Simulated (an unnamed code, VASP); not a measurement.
# Cross-check of HgBr2 between VASP and the unnamed code

Wanted: the spread between two codes on one cell, functional and k mesh. The cell is taken from a series of runs on this material, whose earlier steps may have relaxed, scaled, displaced or heated it; both programs get it as it stands.

Program: the unnamed code. Level of theory: plane waves, with VASP 6.6.1 beside it; single point at PBEsol. Results are calculated unless marked as measured.

## Step 1: The starting structure

The cell holds 24 atoms: 8 Hg and 16 Br. Cell: a = 8.118 Å, b = 8.118 Å, c = 12.500 Å, α = 90.0°, β = 90.0°, γ = 113.7°. It derives from HgBr2.

## Step 2: unnamed code: single point, PBEsol

The unnamed code runs on its default PAW (the set named soft_2) files.

A single point gives forces, pressure and levels at one fixed geometry, so differences don't come from the geometry; what else differs is listed under the comparison.

input.yaml

```yaml
crystal:
  lattice:
    - [4.441941, -6.794825, 0.0]
    - [4.441941, 6.794825, 0.0]
    - [0.0, 0.0, 12.50042]
  atoms:
    - { symbol: Hg, position: [0.2974727679, 0.2106586998, 0.0307203518] }
    - { symbol: Hg, position: [0.5714840716, 0.8089016652, 0.8899236986] }
    - { symbol: Hg, position: [0.9455006881, 0.7040304516, 0.9757096162] }
    - { symbol: Hg, position: [0.9595835369, 0.5637246295, 0.209612637] }
    - { symbol: Hg, position: [0.9632152158, 0.4715064521, 0.6239695946] }
    - { symbol: Hg, position: [0.345630544, 0.1203499812, 0.5687646495] }
    - { symbol: Hg, position: [0.7069095235, 0.5853449211, 0.3769665339] }
    - { symbol: Hg, position: [0.3406378814, 0.6132529965, 0.3577571794] }
    - { symbol: Br, position: [0.1818198053, 0.2631491846, 0.3890799669] }
    - { symbol: Br, position: [0.0361385164, 0.6902601458, 0.4685784958] }
    - { symbol: Br, position: [0.7535799825, 0.2846663607, 0.3352890543] }
    - { symbol: Br, position: [0.350918107, 0.9352410293, 0.296100851] }
    - { symbol: Br, position: [0.2549938242, 0.0862094921, 0.831309668] }
    - { symbol: Br, position: [0.3683417418, 0.5114617045, 0.8180493135] }
    - { symbol: Br, position: [0.7774468948, 0.0638862071, 0.016099715] }
    - { symbol: Br, position: [0.7754706979, 0.4336426155, 0.8403525642] }
    - { symbol: Br, position: [0.1017467431, 0.4505820699, 0.0301040845] }
    - { symbol: Br, position: [0.0128235207, 0.889708503, 0.20297478] }
    - { symbol: Br, position: [0.5570420339, 0.4824488103, 0.1497139296] }
    - { symbol: Br, position: [0.3591251193, 0.8999550891, 0.0392883119] }
    - { symbol: Br, position: [0.6333383742, 0.1379044226, 0.6509914867] }
    - { symbol: Br, position: [0.4372444404, 0.5488427229, 0.551340595] }
    - { symbol: Br, position: [0.0519247328, 0.2678980654, 0.7726913976] }
    - { symbol: Br, position: [0.0206064891, 0.8589128472, 0.6729790679] }
hamiltonian:
  xc: pbesol
  pseudopotentials: { kind: paw }
kpoints:
  mp_grid: { grid: [1, 1, 1] }
scf:
  occupations: { method: fermi_dirac, width: 0.3447 }
  n_extra_bands: 10
output:
  forces: true
  stress: true
  eigenvalues: true
  write_density: true
  write_potential: true
  elf: true
  volumetric_format: npy
```

The run is started by

```sh
dft run input.yaml --threads 4 --pin off --max-ram 18432MiB --backend cpu --events-out ev --progress --plain --runs-dir out
```

Numbers of over 12 decimals in the logs are rounded to 6 here.

The log of the run:

```text
scf.n_extra_bands = 10 over 136 filled bands (N_el = 272.0): the run solves 146 bands
Engine: dft, aarch64-unknown-linux-gnu
Pseudopotentials: kind: paw
Pseudopotential: Hg, paw, valence charge 20, recommended cutoff 420 eV (normal), Hg.paw
Pseudopotential: Br, paw, valence charge 7, recommended cutoff 420 eV (normal), Br.paw
Functional definition: PBEsol
  exchange = pbesol_x
  correlation = pbesol_c
Crystal: 24 atoms, lattice volume = 754.581 Å³
Basis set: ecut = 420 eV, 14729 PW (Γ), exchange–correlation on 120×120×180 points (8 copies of the dense FFT grid, shifted against one another)
Bands: 146, of which v1, the nominal top of the filled ones, is band 136 counted from 1 (135 counted from 0)
Symmetry: 1 space group operations
Space group: P1 (ITA 1), of the structure as read, at distance tolerance 9.1e-5 Å
k-points: 1
Non-local potential: Hg, projectors of the file, l = 0: 3, l = 1: 2, l = 2: 2, l = 3: 1
Non-local potential: Br, projectors of the file, l = 0: 2, l = 1: 2, l = 2: 2
PAW form: soft (Blöchl's): semilocal exchange-correlation on the pseudo side does not see the compensation charge
PAW frozen core: Hg, regenerated for the run's functional, and the local potential with it (the file was generated under x = pbe(κ = 0.804, μ = 0.219515), c = pbe(β = 0.066725))
PAW frozen core: Br, regenerated for the run's functional, and the local potential with it (the file was generated under x = pbe(κ = 0.804, μ = 0.219515), c = pbe(β = 0.066725))
PAW one-centre angular grid: Hg, 590 points (default); XC on 64 Gauss nodes
PAW one-centre angular grid: Br, 110 points (default); XC on 64 Gauss nodes
Initial density: superposition of atomic densities (neutral atoms: chi_scale 0, normalization atom), corrected by the library's trained network
Initial wavefunctions: pseudopotential atomic-orbital guess
Functional: x = pbesol(κ = 0.804, μ = 0.123457), c = pbesol(β = 0.046)
SCF iter   1: F=—  HF=-153129.726467 eV  |F-HF|=—  |Δ(HF+E_count)|=         —  Δρ=5.77e-3  dr2=5.97e-1  ethr=1.77e-3  ⟨swp⟩=6.0  Hψ=576  notcnv=0
preconditioner: auto → LDOS  [metal: Δε(μ)=0.460 eV  Ē_g=7.599 eV  σ=0.345 eV  W_gap=0.31  n_scr=154 (ndim 8)  ℏωp=19.5 eV  f_vac=0.124  D(μ)=10.56/eV (n_scr^D=46)  β→1.0]
SCF iter   2: F=—  HF=-153129.642771 eV  |F-HF|=—  |Δ(HF+E_count)|=   8.37e-2  Δρ=2.11e-3  dr2=4.93e-2  ethr=2.19e-4  ⟨swp⟩=3.0  Hψ=274  notcnv=0
SCF iter   3: F=—  HF=-153129.636894 eV  |F-HF|=—  |Δ(HF+E_count)|=   5.88e-3  Δρ=1.39e-3  dr2=2.55e-2  ethr=1.81e-5  ⟨swp⟩=2.0  Hψ=281  notcnv=0
SCF iter   4: F=—  HF=-153129.629387 eV  |F-HF|=—  |Δ(HF+E_count)|=   7.51e-3  Δρ=3.58e-4  dr2=1.45e-3  ethr=9.36e-6  ⟨swp⟩=2.0  Hψ=237  notcnv=0
SCF iter   5: F=—  HF=-153129.628884 eV  |F-HF|=—  |Δ(HF+E_count)|=   5.03e-4  Δρ=1.13e-4  dr2=1.72e-4  ethr=5.34e-7  ⟨swp⟩=2.0  Hψ=237  notcnv=0
SCF iter   6: F=—  HF=-153129.628737 eV  |F-HF|=—  |Δ(HF+E_count)|=   1.47e-4  Δρ=2.87e-5  dr2=1.21e-5  ethr=6.34e-8  ⟨swp⟩=3.0  Hψ=239  notcnv=0
SCF iter   7: F=—  HF=-153129.628136 eV  |F-HF|=—  |Δ(HF+E_count)|=   6.00e-4  Δρ=9.41e-6  dr2=1.42e-6  ethr=4.45e-9  ⟨swp⟩=2.0  Hψ=242  notcnv=0
SCF iter   8: F=—  HF=-153129.628136 eV  |F-HF|=—  |Δ(HF+E_count)|=   2.75e-7  Δρ=3.11e-6  dr2=1.25e-7  ethr=5.21e-10  ⟨swp⟩=2.0  Hψ=238  notcnv=0
SCF iter   9: F=-153129.628136 eV  HF=-153129.628136 eV  |F-HF|=1.12e-8  |Δ(HF+E_count)|=   1.11e-8  Δρ=9.91e-7  dr2=1.55e-8  ethr=3.68e-11  ⟨swp⟩=10.0  Hψ=1136  notcnv=0
SCF 1 converged in 9 iterations: F = -153129.628136 eV  dr2 = 1.55e-8
  greatest PAW one-centre occupation: 1.000 electrons in one spin orbital (limit 2), on the Hg atom at site 1 (counted from 0), in its partial waves of l = 0
SCF converged after 9 iterations
Free energy (F): -153129.628136 eV
Harris-Foulkes:  -153129.628136 eV  (|F-HF|=1.12e-8)
Internal energy: -153125.576169 eV  (E = F + TS)
E sigma→0 (E₀):  -153127.602153 eV
Entropy (-TS):   -4.051967 eV (-168.832 meV/atom)
Fermi energy:    5.117745 eV
--- Per-component energies (eV) ---
  E_band       = -4705.600375
  E_kinetic    = 6953.027183
  E_local      = -36694.621110  (includes V_loc(G=0)·N_el)
  E_nonlocal   = 1753.730330
  E_hartree    = 15376.041169
  E_xc         = -5913.133200
  E_vxc        = -3725.731748  (∫ρ·V_xc dr)
  E_paw        = -113658.973869  (= ΣΔE_a)
  E_vpaw       = -3744.097750  (= ΣTr[D̂ρ^β])
  E_aug_tail   = 0.007164  (compensation charges beyond the density's cutoff)
  E_ewald      = -20945.759370
  E_core_change = 4.105536  (= ΣΔE_core)
  E_smearing   = -4.051967  (= −TS)
  E_closure    = 0.000000  (closes the sum)
  Σ components = -153129.628136   (vs F -153129.628136, Δ=0.00e0)
--- Forces (eV/Å), atoms counted from 1 ---
  atom   1  Hg     0.66346270     0.13865906     0.26818904
  atom   2  Hg     0.46984324    -0.22447281     0.47123678
  atom   3  Hg     0.07505760     0.13252515    -0.14437809
  atom   4  Hg    -0.76756623    -1.08949784    -0.30794854
  atom   5  Hg    -0.40893350    -0.45755004     0.87301462
  atom   6  Hg    -0.49353807     0.80260838    -0.55185915
  atom   7  Hg    -0.50737465     1.02738529     0.01620899
  atom   8  Hg     0.36946346     0.39540773    -0.52543517
  atom   9  Br    -0.80022097    -0.26887152    -0.08923160
  atom  10  Br     0.11752277    -0.43479452    -0.70583781
  atom  11  Br    -0.10116812    -0.47382548    -0.18305342
  atom  12  Br     0.47512642    -1.38941279     0.85019946
  atom  13  Br    -0.23579248    -0.65594035     0.77712354
  atom  14  Br     1.86243211     0.03339922     0.10885184
  atom  15  Br    -0.00117459    -0.41672529    -0.61290601
  atom  16  Br     0.25955709     0.65827724     0.06733569
  atom  17  Br    -0.10452323    -0.31302924     0.81751076
  atom  18  Br    -0.06011299     1.36042950    -0.56339626
  atom  19  Br    -0.28062350     0.21987593    -0.20621064
  atom  20  Br    -0.52977264     0.33775327    -0.01985186
  atom  21  Br     0.26932265    -0.42109593    -0.16761136
  atom  22  Br     0.78805667    -0.39640784     0.88695744
  atom  23  Br    -1.21003441     1.24914065    -1.17413311
  atom  24  Br     0.15108802     0.18616834     0.11529367
  max |Σ_I F_I| component: 9.74e-5 eV/Å
--- Stress (GPa, compression-positive) ---
        2.671323      -0.706496       1.267848
       -0.706496       1.656074      -0.150157
        1.267848      -0.150157       1.811869
  P = ⅓ Tr σ = 2.0464 GPa (20.464 kbar)
--- Band table (eV) ---
  k-point 0: bands = [... 132 lower, 4.4852, 4.5782, 4.6740, 4.8277, 4.9896, 5.5051, 5.6994, 5.8830, ... 6 higher]
```

Wall time 4.5 s (4 threads of Arm Neoverse V1, shared host); peak memory 0.77 GiB.

The run ends at a pressure of 2.05 GPa, with forces up to 2.1 eV/Å.

(Part 1 of 2 ends here.)

[Lines on the potential files, build, host, timing and source positions are cut from VASP's logs without a mark.]

[Logs are printed without paths, hosts, clocks, repeated set-up lines and the standing remarks that a program may print on its own settings, such as how far it seeks lower states.]

[Hosts, paths, dates, database ids (printed as entryN), source tags and the programs' standing remarks are cut or masked in the printed files.]
